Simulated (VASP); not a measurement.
# AlSi15C15 (a cell with a defect) in VASP: a series of runs

AlSi15C15 (a cell with a defect) is run at these levels: LDA, PBE; tasks: single point.

Program: VASP 6.6.1. These are calculated values, not measurements. Logs are shortened: lines on timing, memory, paths and dates and some standing lists are left out, and cuts for length are marked.

## Step 1: The cell of the first run

The cell holds a defect, 31 atoms: a = 6.188 Å, b = 6.188 Å, c = 10.129 Å, α = 90.00°, β = 90.00°, γ = 120.00°.

## Step 2: Single point, LDA

Contents of INCAR:

```
SYSTEM = AlSi15C15
  ALGO = Normal
  EDIFF = 1E-6
  ENCUT = 520
  GGA = CA
  GGA_COMPAT = .FALSE.
  ISIF = 2
  ISMEAR = -1
  LASPH = .TRUE.
  LCHARG = .FALSE.
  LREAL = Auto
  LWAVE = .FALSE.
  NBANDS = 82
  NELECT = 124.0
  NELM = 120
  PREC = Accurate
  SIGMA = 0.01
```

Contents of KPOINTS:

```
Automatic mesh
0
Gamma
  1 1 1
  0.25 0.25 0.25
```

Contents of POSCAR:

```
AlSi15C15
1.0
    6.1879230256      0.0000000581      0.0000000000
   -3.0939615631      5.3588985078      0.0000000000
    0.0000000000      0.0000000000     10.1287833594
Si Al C
15 1 15
Direct
    0.3380592727      0.1691068202      0.9373375899
    0.0299532012      0.0404446369      0.6756597568
   -0.0082981761     -0.0083196494      0.1872954594
    0.3355136023      0.6668318327      0.9373366101
    0.1632753716      0.8139507133      0.4334507733
    0.0030435195      0.5103495230      0.6878037144
   -0.0053305384      0.4876715672      0.1891913192
    0.8358745357      0.1673494536      0.9366805741
    0.6615686400      0.3365888223      0.4397691278
    0.5062898675      0.0056540302      0.6880415810
    0.4949914500     -0.0056907355      0.1871581499
    0.8383843767      0.6729687124      0.9343761513
    0.6630643064      0.8193964383      0.4333627567
    0.5123873920      0.5114673189      0.6848068219
    0.4878529607      0.4887924131      0.1880842947
    0.1484622137      0.2957662153      0.4568824214
    0.3515251338      0.1796934404      0.7534595790
    0.1540577713      0.3163416406      0.2515737445
    0.0018725715      0.0012437147      0.0003642475
    0.3393004645      0.6711389961      0.7501436724
    0.1602322565      0.8246925702      0.2484189723
   -0.0117504844      0.4979284162      0.5050719107
    0.0000140543      0.5006200615      0.0005178799
    0.8393746541      0.1757297527      0.7509364711
    0.6601498258      0.3285341515      0.2510667184
    0.4970564688      0.0018238584      0.5010427207
    0.5005803823      0.0008820779      0.0008083146
    0.8494902696      0.6901706042      0.7461550422
    0.6530185968      0.8227191303      0.2460335550
    0.5044024617      0.5035971186      0.5026938065
    0.5024009638      0.5012951997      0.0003144868
```

Potentials or basis: VASP PAW LDA potentials, release 64 (Si, Al, C).

Command:

```bash
> cat potpaw_LDA.64/Si/POTCAR potpaw_LDA.64/Al/POTCAR potpaw_LDA.64/C/POTCAR > POTCAR
> mpirun -np 1 vasp_std > vasp.out
```

OUTCAR:

```text
SYSTEM = AlSi15C15
   EDIFF = 1E-6
   ENCUT = 520
   GGA = CA
   ISIF = 2
   ISMEAR = -1
   LASPH = .TRUE.
   LREAL = Auto
   NELECT = 124.0
   NELM = 120
   PREC = Accurate

 ion  position               nearest neighbor table
   1  0.338  0.169  0.937-  17 1.86  27 1.89  31 1.89  19 1.91  15 3.06  12 3.08   8 3.09   4 3.09
                            10 3.09  11 3.09   4 3.10   8 3.10  12 3.11   2 3.13   3 3.14  14 3.15
   2  0.030  0.040  0.676-  17 1.90  24 1.91  28 2.01  16 2.60  14 2.95   6 3.00  10 3.06   1 3.13
                             5 3.13  10 3.14
   3  0.992  0.992  0.187-  18 1.86  19 1.89  21 1.90  29 1.91  13 3.05   7 3.06  15 3.07  12 3.08
                            11 3.08   8 3.10  11 3.11  15 3.11   5 3.12   7 3.13   1 3.14  16 3.18
   4  0.336  0.667  0.937-  31 1.89  20 1.90  27 1.90  23 1.91  11 3.08   1 3.09   8 3.09   6 3.09
                            12 3.09  12 3.10   8 3.10  15 3.10   1 3.10  10 3.11  14 3.12   7 3.14
   5  0.163  0.814  0.433-  22 1.85  21 1.88  26 1.92   7 3.03   9 3.03  16 3.04   6 3.05  11 3.06
                            13 3.08  13 3.11   3 3.12   2 3.13  16 3.17
   6  0.003  0.510  0.688-  22 1.85  28 1.88  24 1.90  20 1.91   2 3.00  16 3.04  14 3.04   5 3.05
                            12 3.05  10 3.09   4 3.09  10 3.10   9 3.11   8 3.12  14 3.15
   7  0.995  0.488  0.189-  18 1.88  25 1.90  21 1.90  23 1.91   5 3.03  15 3.05   3 3.06  11 3.07
                             8 3.08   9 3.10  11 3.12   3 3.13   4 3.14  15 3.14
   8  0.836  0.167  0.937-  24 1.88  19 1.89  23 1.90  27 1.91  12 3.07  10 3.08   7 3.08   1 3.09
                             4 3.09   4 3.10   3 3.10   1 3.10   6 3.12  12 3.12  11 3.13
   9  0.662  0.337  0.440-  30 1.85  22 1.87  26 1.90  25 1.91  13 2.98  14 3.03   5 3.03  16 3.06
                            10 3.08  15 3.09   7 3.10   6 3.11  11 3.15  16 3.15
  10  0.506  0.006  0.688-  17 1.88  26 1.89  24 1.90  20 1.90   2 3.06   8 3.08  14 3.08   9 3.08
                             1 3.09   6 3.09   6 3.10   4 3.11  14 3.11   2 3.14
  11  0.495  0.994  0.187-  29 1.86  27 1.89  21 1.90  25 1.90   5 3.06   7 3.07   4 3.08   3 3.08
                            15 3.08   1 3.09  13 3.10   3 3.11  15 3.11   7 3.12   8 3.13   9 3.15
  12  0.838  0.673  0.934-  19 1.88  28 1.91  23 1.91  31 1.92   6 3.05   8 3.07  14 3.07   3 3.08
                             1 3.08   4 3.09   4 3.10   1 3.11   8 3.12
  13  0.663  0.819  0.433-  30 1.83  29 1.90  26 1.99   9 2.98  16 2.99  14 3.03  15 3.05   3 3.05
                             5 3.08  11 3.10   5 3.11  16 3.22
  14  0.512  0.511  0.685-  30 1.85  20 1.90  17 1.91  28 1.91   2 2.95  16 3.03   9 3.03  13 3.03
                             6 3.04  12 3.07  10 3.08  10 3.11   4 3.12   1 3.15   6 3.15
  15  0.488  0.489  0.188-  29 1.88  25 1.89  18 1.90  31 1.90   7 3.05  13 3.05   1 3.06   3 3.07
                            11 3.08   9 3.09   4 3.10  11 3.11   3 3.11   7 3.14
  16  0.148  0.296  0.457-  30 1.97  22 2.01  18 2.08   2 2.60  13 2.99  14 3.03   5 3.04   6 3.04
                             9 3.06   9 3.15   5 3.17   3 3.18  13 3.22
  17  0.352  0.180  0.753-   1 1.86  10 1.88   2 1.90  14 1.91
  18  0.154  0.316  0.252-   3 1.86   7 1.88  15 1.90  16 2.08
  19  0.002  0.001  0.000-  12 1.88   8 1.89   3 1.89   1 1.91
  20  0.339  0.671  0.750-   4 1.90  10 1.90  14 1.90   6 1.91
  21  0.160  0.825  0.248-   5 1.88  11 1.90   3 1.90   7 1.90
  22  0.988  0.498  0.505-   5 1.85   6 1.85   9 1.87  16 2.01
  23  0.000  0.501  0.001-   8 1.90   4 1.91  12 1.91   7 1.91
  24  0.839  0.176  0.751-   8 1.88  10 1.90   6 1.90   2 1.91
  25  0.660  0.329  0.251-  15 1.89   7 1.90  11 1.90   9 1.91
  26  0.497  0.002  0.501-  10 1.89   9 1.90   5 1.92  13 1.99
  27  0.501  0.001  0.001-   1 1.89  11 1.89   4 1.90   8 1.91
  28  0.849  0.690  0.746-   6 1.88  12 1.91  14 1.91   2 2.01
  29  0.653  0.823  0.246-  11 1.86  15 1.88  13 1.90   3 1.91
  30  0.504  0.504  0.503-  13 1.83  14 1.85   9 1.85  16 1.97
  31  0.502  0.501  0.000-   1 1.89   4 1.89  15 1.90  12 1.92

  LATTYP: Found a hexagonal cell.
 ALAT       =     6.1879230256
 C/A-ratio  =     1.6368631797

  Lattice vectors:

 A1 = (   6.1879230256,   0.0000000581,   0.0000000000)
 A2 = (  -3.0939615631,   5.3588985078,   0.0000000000)
 A3 = (   0.0000000000,   0.0000000000,  10.1287833594)

Analysis of symmetry for initial positions (statically):
=====================================================================
 Subroutine PRICEL returns:
 Original cell was already a primitive cell.

 Routine SETGRP: Setting up the symmetry group for a
 hexagonal supercell.

 Subroutine GETGRP returns: Found  1 space group operations
 (whereof  1 operations were pure point group operations)
 out of a pool of 24 trial point group operations.

The static configuration has the point symmetry C_1 .

Analysis of symmetry for dynamics (positions and initial velocities):
[... 56 lines left out ...]
   NGXF,Y,Z  is equivalent  to a cutoff of  25.79, 25.79, 26.26 a.u.
 SYSTEM =  AlSi15C15
   PREC   = accura    normal or accurate (medium, high low for compatibility)
   ISTART =      0    job   : 0-new  1-cont  2-samecut
   ICHARG =      2    charge: 1-file 2-atom 10-const
   ISPIN  =      1    spin polarized calculation?
   LNONCOLLINEAR =      F non collinear calculations
   LSORBIT =      F    spin-orbit coupling
   LASPH  =      T    aspherical Exc in radial PAW
   ENCUT  =  520.0 eV  38.22 Ry    6.18 a.u.  11.51 11.51 18.83*2*pi/ulx,y,z
   NELM   =    120;   NELMIN=  2; NELMDL= -5     # of ELM steps
   EDIFF  = 0.1E-05   stopping-criterion for ELM
   LREAL  =      T    real-space projection
   EDIFFG = 0.1E-04   stopping-criterion for IOM
   NSW    =      0    number of steps for IOM
   IBRION =     -1    ionic relax: 0-MD 1-quasi-New 2-CG
   NFREE  =      0    steps in history (QN), initial steepest desc. (CG)
   ISIF   =      2    stress and relaxation
   ISYM   =      2    0-nonsym 1-usesym 2-fastsym
   POTIM  = 0.5000    time-step for ionic-motion
   TEBEG  =    0.0;   TEEND  =   0.0 temperature during run
   PSTRESS=    0.0 pullay stress
   NELECT =     124.0000    total number of electrons
   NUPDOWN=      -1.0000    fix difference up-down
   EMIN   =  10.00;   EMAX   =-10.00  energy-range for DOS
   EFERMI =   0.00;   METHOD = LEGACY
   ISMEAR =    -1;   SIGMA  =   0.01  broadening in eV -4-tet -1-fermi 0-gaus
   EFERMI_NEDOS =   21; number of points for ismear=-14 and -15
   IALGO  =     38    algorithm
   IMIX   =      4    mixing-type and parameters
     AMIX     =   0.40;   BMIX     =  1.00
     AMIX_MAG =   1.60;   BMIX_MAG =  1.00
  volume/ion in A,a.u.               =      10.83        73.12
  Fermi-wavevector in a.u.,A,eV,Ry     =   1.174418  2.219329 18.765950  1.379258
  Thomas-Fermi vector in A             =   2.310816
   LORBIT       =      0    0 simple, 1 ext, 2 COOP (PROOUT), +10 PAW based schemes
   GGA     = CA    functional components
   LHFCALC =     F    Hartree Fock is set to
   AEXX    =    0.0000 exact exchange contribution
   IVDW    =     0    specifies the selected vdW correction
   LEPSILON=     F    determine dielectric tensor
   LRPA    =     F    only Hartree local field effects (RPA)
 non-spin polarized calculation
  energy-cutoff  :      520.00
  volume of cell :      335.88
 maximum number of plane-waves:      9024
 NGX is ok and might be reduce to    48
   NGX = 23   NGY = 23   NGZ = 37

 number of electron     124.0000001 magnetization

 Free energy of the ion-electron system (eV)
  ---------------------------------------------------
  ext. energy  EPLUGINS =         0.00000000
  ---------------------------------------------------
  free energy    TOTEN  =      -246.07494422 eV

  energy without entropy =     -246.07494422  energy(sigma->0) =     -246.07494422

 E-fermi :   9.2552     XC(G=0): -11.4221

 val. band max:        9.0838533631   @ k =   0.5000   0.2500   0.2500
 cond. band min:       9.4264340840   @ k =   0.5000   0.2500   0.2500
 fundamental gap:      0.3425807209
 Fermi energy:         9.2551594740

 k-point     1 :       0.2500    0.2500    0.2500
  band No.  band energies     occupation
      1      -6.7039      2.00000
      2      -5.9881      2.00000
      3      -5.7427      2.00000
      4      -5.6396      2.00000
      5      -5.1392      2.00000
      6      -5.0188      2.00000
[... 451 lines left out ...]
     73      13.0415      0.00000
     74      13.1600      0.00000
 [bands above 74 left out]

------------------------ aborting loop because EDIFF is reached ----------------------------------------

  FORCE on cell =-STRESS in cart. coord.  units (eV):
  Direction    XX          YY          ZZ          XY          YZ          ZX
  --------------------------------------------------------------------------------------
  -------------------------------------------------------------------------------------
  Total       -4.8624199     -7.5616851      2.5855506     -0.4554095      7.0698267      1.4243540
  in kB      -23.1945166    -36.0704409     12.3334876     -2.1723758     33.7241983      6.7943951
  external PRESSURE =     -15.6438233 kB  Pullay stress =       0.0000000 kB

 VOLUME and BASIS-vectors are now :
 -----------------------------------------------------------------------------
  energy-cutoff  :      520.00
  volume of cell :      335.88
      direct lattice vectors                 reciprocal lattice vectors
     6.187923026  0.000000058  0.000000000     0.161605112  0.093302757  0.000000000
    -3.093961563  5.358898508  0.000000000    -0.000000002  0.186605511  0.000000000
     0.000000000  0.000000000 10.128783359     0.000000000  0.000000000  0.098728541

 POSITION                                       TOTAL-FORCE (eV/Angst)
 -----------------------------------------------------------------------------------
      1.56867      0.90623      9.49409        -0.215133      0.048867      0.078468
      0.06021      0.21674      6.84361        -0.117052     -0.804737      0.140213
      3.06835      5.31431      1.89708         0.003762      0.062115     -0.009919
      0.01298      3.57348      9.49408        -0.111559      0.024089     -0.036942
     -1.50800      4.36188      4.39033         0.397088      0.336994      0.682858
     -1.56017      2.73491      6.96661         0.015158      0.019807     -0.269273
[... 23 lines left out ...]
      1.56309      2.69873      5.09168         0.203127     -0.283108      0.268961
      1.55783      2.68639      0.00319         0.072065     -0.037192     -0.037080
 -----------------------------------------------------------------------------------
    total drift:                               -0.016679     -0.031481     -0.012839

  FREE ENERGIE OF THE ION-ELECTRON SYSTEM (eV)
  ---------------------------------------------------
  free  energy   TOTEN  =      -246.0749442205 eV

  energy  without entropy=     -246.0749442161  energy(sigma->0) =     -246.07494422
```

Run time: 4.4 min. Hardware: 1 thread of Intel Xeon 8481C, shared host; peak memory 0.39 GiB.

What came out:

- Free energy: -246.0749 eV
- Largest force: 1.252 eV/Å

Forces on the atoms (eV/Å):
```
Si  -0.215  0.049  0.078
Si  -0.117 -0.805  0.140
Si   0.004  0.062 -0.010
Si  -0.112  0.024 -0.037
Si   0.397  0.337  0.683
Si   0.015  0.020 -0.269
Si  -0.064  0.120  0.026
Si  -0.074  0.051  0.032
Si   0.435 -0.351  0.110
Si   0.098 -0.124 -0.375
Si  -0.209  0.118  0.071
Si  -0.077  0.043 -0.027
Si  -0.878  0.852  0.263
Si   0.216  0.188  0.196
Si  -0.112 -0.037  0.071
Al  -0.342 -0.006 -0.502
C   -0.171  0.170 -0.237
C    0.193 -0.025 -0.058
C    0.089 -0.033 -0.006
C   -0.114  0.083  0.062
C    0.102 -0.145 -0.196
C    0.048  0.052 -0.080
C    0.053 -0.029 -0.059
C   -0.073  0.153 -0.007
C    0.090 -0.068 -0.068
C    0.241 -0.271 -0.163
C    0.175 -0.034 -0.008
C   -0.201  0.054  0.057
C    0.328 -0.127  0.080
C    0.203 -0.283  0.269
C    0.072 -0.037 -0.037
```

Caveat: the k points lie up to 0.59 Å⁻¹ apart; the cell carries a net charge on a neutralising background, which shifts energy and pressure; the cell is charged against a uniform background, so pressure and absolute levels hang on convention.

## Step 3: Single point, PBE

Contents of INCAR:

```
SYSTEM = AlSi15C15
ALGO = Normal ; EDIFF = 1E-6
ENCUT = 520 ; GGA = PE
GGA_COMPAT = .False. ; ISIF = 2
ISMEAR = -1 ; LASPH = .True.
LCHARG = .False. ; LREAL = Auto
LWAVE = .False. ; NBANDS = 82
NELECT = 124.0 ; NELM = 120
PREC = Accurate ; SIGMA = 0.01
```

Contents of KPOINTS:

```
k-points
0
Gamma
  1 1 1
  0 0 0
```

POSCAR is that of step 2.

Potentials or basis: VASP PAW PBE potentials, release 64 (Si, Al, C).

Command:

```bash
> cat potpaw_PBE.64/Si/POTCAR potpaw_PBE.64/Al/POTCAR potpaw_PBE.64/C/POTCAR > POTCAR
> mpirun -np 1 vasp_gam > vasp.out
```

Wall time 64 s (1 thread of Intel Xeon 8481C, shared host); peak memory 0.42 GiB.

The run converged. Its results:

```
Free energy   : -199.7282 eV
Largest force : 2.040 eV/Å
```

Forces in eV/Å, atoms in the order of the input:
```
Si   0.098  0.112  0.225
Si  -0.340 -0.051  2.011
Si   0.042  0.456  0.399
Si  -0.168 -0.044  0.460
Si   0.857  0.211 -0.767
Si   0.214 -0.271  0.843
Si   0.290  0.125  0.317
Si  -0.381  0.115  0.214
Si   0.343 -0.408 -0.092
Si   0.170  0.323  1.301
Si  -0.309 -0.022  0.375
Si  -0.076 -0.055  0.368
Si  -1.536  0.684 -0.996
Si   0.069 -0.080  1.387
Si  -0.433 -0.125  0.348
Al  -0.376 -0.042 -0.552
C    0.933  0.158 -0.281
C    0.084  0.278 -1.298
C    0.067 -0.133 -0.246
C   -0.178 -0.031 -0.611
C    0.265 -0.562 -0.488
C   -0.908  0.057 -0.411
C    0.223  0.041 -0.603
C   -1.009  0.011 -0.094
C    0.167  0.192 -0.175
C   -0.011 -0.205 -0.314
C    0.118 -0.156  0.237
C   -0.173  0.044 -0.489
C    0.462 -0.337 -0.244
C    1.573 -0.297 -0.341
C   -0.077  0.012 -0.484
```

Levels at points of the mesh, in eV from the Fermi level:
| k point | band 60 | band 61 | band 62 | band 63 | band 64 | band 65 |
| --- | --- | --- | --- | --- | --- | --- |
| (0.00, 0.00, 0.00) | -1.91 | -1.81 | -0.11 | 0.11 | 0.18 | 0.31 |

Caveat: the k points lie up to 1.17 Å⁻¹ apart, too coarse for converged energies, forces and pressures; the cell carries a net charge on a neutralising background, which shifts energy and pressure; the cell is charged against a uniform background, so pressure and absolute levels hang on convention.

## Step 4: Single point, PBE

Contents of INCAR:

```
SYSTEM = AlSi15C15
PREC     = Accurate       ! precision mode
ENCUT    = 520            ! plane-wave cutoff, eV
EDIFF    = 1E-6           ! SCF threshold, eV
ISMEAR   = -1             ! smearing method
SIGMA    = 0.01           ! smearing width, eV
LREAL    = Auto         
LASPH    = .TRUE.         ! aspherical terms in the spheres
NELM     = 120            ! most SCF steps
ALGO     = Normal         ! electronic algorithm
ISIF     = 2              ! what is computed and relaxed
LWAVE    = .FALSE.        ! write WAVECAR
LCHARG   = .FALSE.        ! write CHGCAR
GGA      = PE             ! functional
NBANDS   = 82             ! bands
NELECT   = 122.0        
GGA_COMPAT= .FALSE.
```

Contents of KPOINTS:

```
Automatic mesh
0
G
  1 1 1
  0 0 0
```

Contents of POSCAR:

```
AlSi15C15
1.0
    6.1879230256      0.0000000581      0.0000000000
   -3.0939615631      5.3588985078      0.0000000000
    0.0000000000      0.0000000000     10.1287833594
Si Al C
15 1 15
Direct
    0.3356463349      0.1672984159      0.9382974209
    0.0031816870     -0.0021917902      0.6978560120
   -0.0004973956      0.0004556634      0.1861013011
    0.3352388657      0.6661336809      0.9381801436
    0.1663179406      0.8285067619      0.4373033880
    0.0041193222      0.5012917087      0.6885554310
   -0.0023079646      0.4976443243      0.1876367480
    0.8357207382      0.1657569951      0.9392160762
    0.6686212770      0.3431110785      0.4374040841
    0.5015328761     -0.0014580539      0.6894250538
    0.5001834027      0.0043172956      0.1881366969
    0.8359455868      0.6660867105      0.9388825050
    0.6340344523      0.8162516243      0.4324464583
    0.5042220655      0.5044202409      0.6873037857
    0.4961893614      0.4959288224      0.1865566270
    0.1673249495      0.3346609590      0.4373440204
    0.3401746740      0.1696791661      0.7484634717
    0.1612464539      0.3288445638      0.2448705454
    0.0006492650     -0.0014613089     -0.0002421462
    0.3367424665      0.6663617001      0.7507802350
    0.1645599768      0.8352786368      0.2512070134
   -0.0068415838      0.5047109248      0.5048401142
    0.0011770111      0.5001387360      0.0003212176
    0.8353654387      0.1648562818      0.7485730455
    0.6655575858      0.3362269359      0.2509927647
    0.5046471296      0.0093355642      0.5030405886
    0.5006049584      0.0002865820      0.0006767454
    0.8370244592      0.6650311684      0.7499957254
    0.6639613447      0.8330767143      0.2501713474
    0.5110358796      0.5081388647      0.5040114631
    0.5025749342      0.5014989460     -0.0000347306
```

Command:

```bash
> cat potpaw_PBE.64/Si/POTCAR potpaw_PBE.64/Al/POTCAR potpaw_PBE.64/C/POTCAR > POTCAR
> mpirun -np 1 vasp_gam > vasp.out
```

Wall time 38 s (1 thread of Intel Xeon 8481C, shared host); peak memory 0.41 GiB.

It converged, with:

```yaml
Free_energy: -220.2239 eV
Largest_force: 1.421 eV/Å
```

Forces in eV/Å, atoms in the order of the input:
```
Si  -0.163  0.009  0.586
Si   0.047  0.210  1.360
Si  -0.138  0.285  0.487
Si  -0.083  0.051  0.529
Si   0.961 -0.432 -0.225
Si  -0.033 -0.130  0.440
Si   0.192 -0.054  0.568
Si  -0.078 -0.014  0.469
Si   0.401 -0.324  0.176
Si   0.150  0.052  0.517
Si  -0.060 -0.089  0.508
Si  -0.153  0.173  0.436
Si  -0.268  0.323 -0.176
Si   0.144 -0.113  0.803
Si  -0.390 -0.023  0.530
Al  -0.272  0.094 -0.127
C   -0.534 -0.264 -0.414
C    0.270 -0.059 -1.394
C    0.095 -0.075 -0.322
C   -0.208  0.112 -0.549
C    0.060 -0.084 -0.405
C   -0.557  0.474 -0.013
C    0.017 -0.022 -0.591
C    0.270 -0.053 -0.403
C    0.138 -0.054 -0.425
C   -0.281 -0.448 -0.448
C    0.098  0.033 -0.457
C   -0.124  0.546 -0.410
C    0.001 -0.109 -0.484
C    0.395  0.101  0.033
C    0.102 -0.117 -0.600
```

Levels at points of the mesh, in eV from the Fermi level:
| k point | band 58 | band 59 | band 60 | band 61 | band 62 | band 63 | band 64 | band 65 |
| --- | --- | --- | --- | --- | --- | --- | --- | --- |
| (0.00, 0.00, 0.00) | -0.73 | -0.68 | -0.29 | -0.24 | 1.73 | 1.98 | 2.01 | 2.17 |

Caveat: the k points lie up to 1.17 Å⁻¹ apart, too coarse for converged energies, forces and pressures; the cell carries a net charge on a neutralising background, which shifts energy and pressure; the cell is charged against a uniform background, so pressure and absolute levels hang on convention.
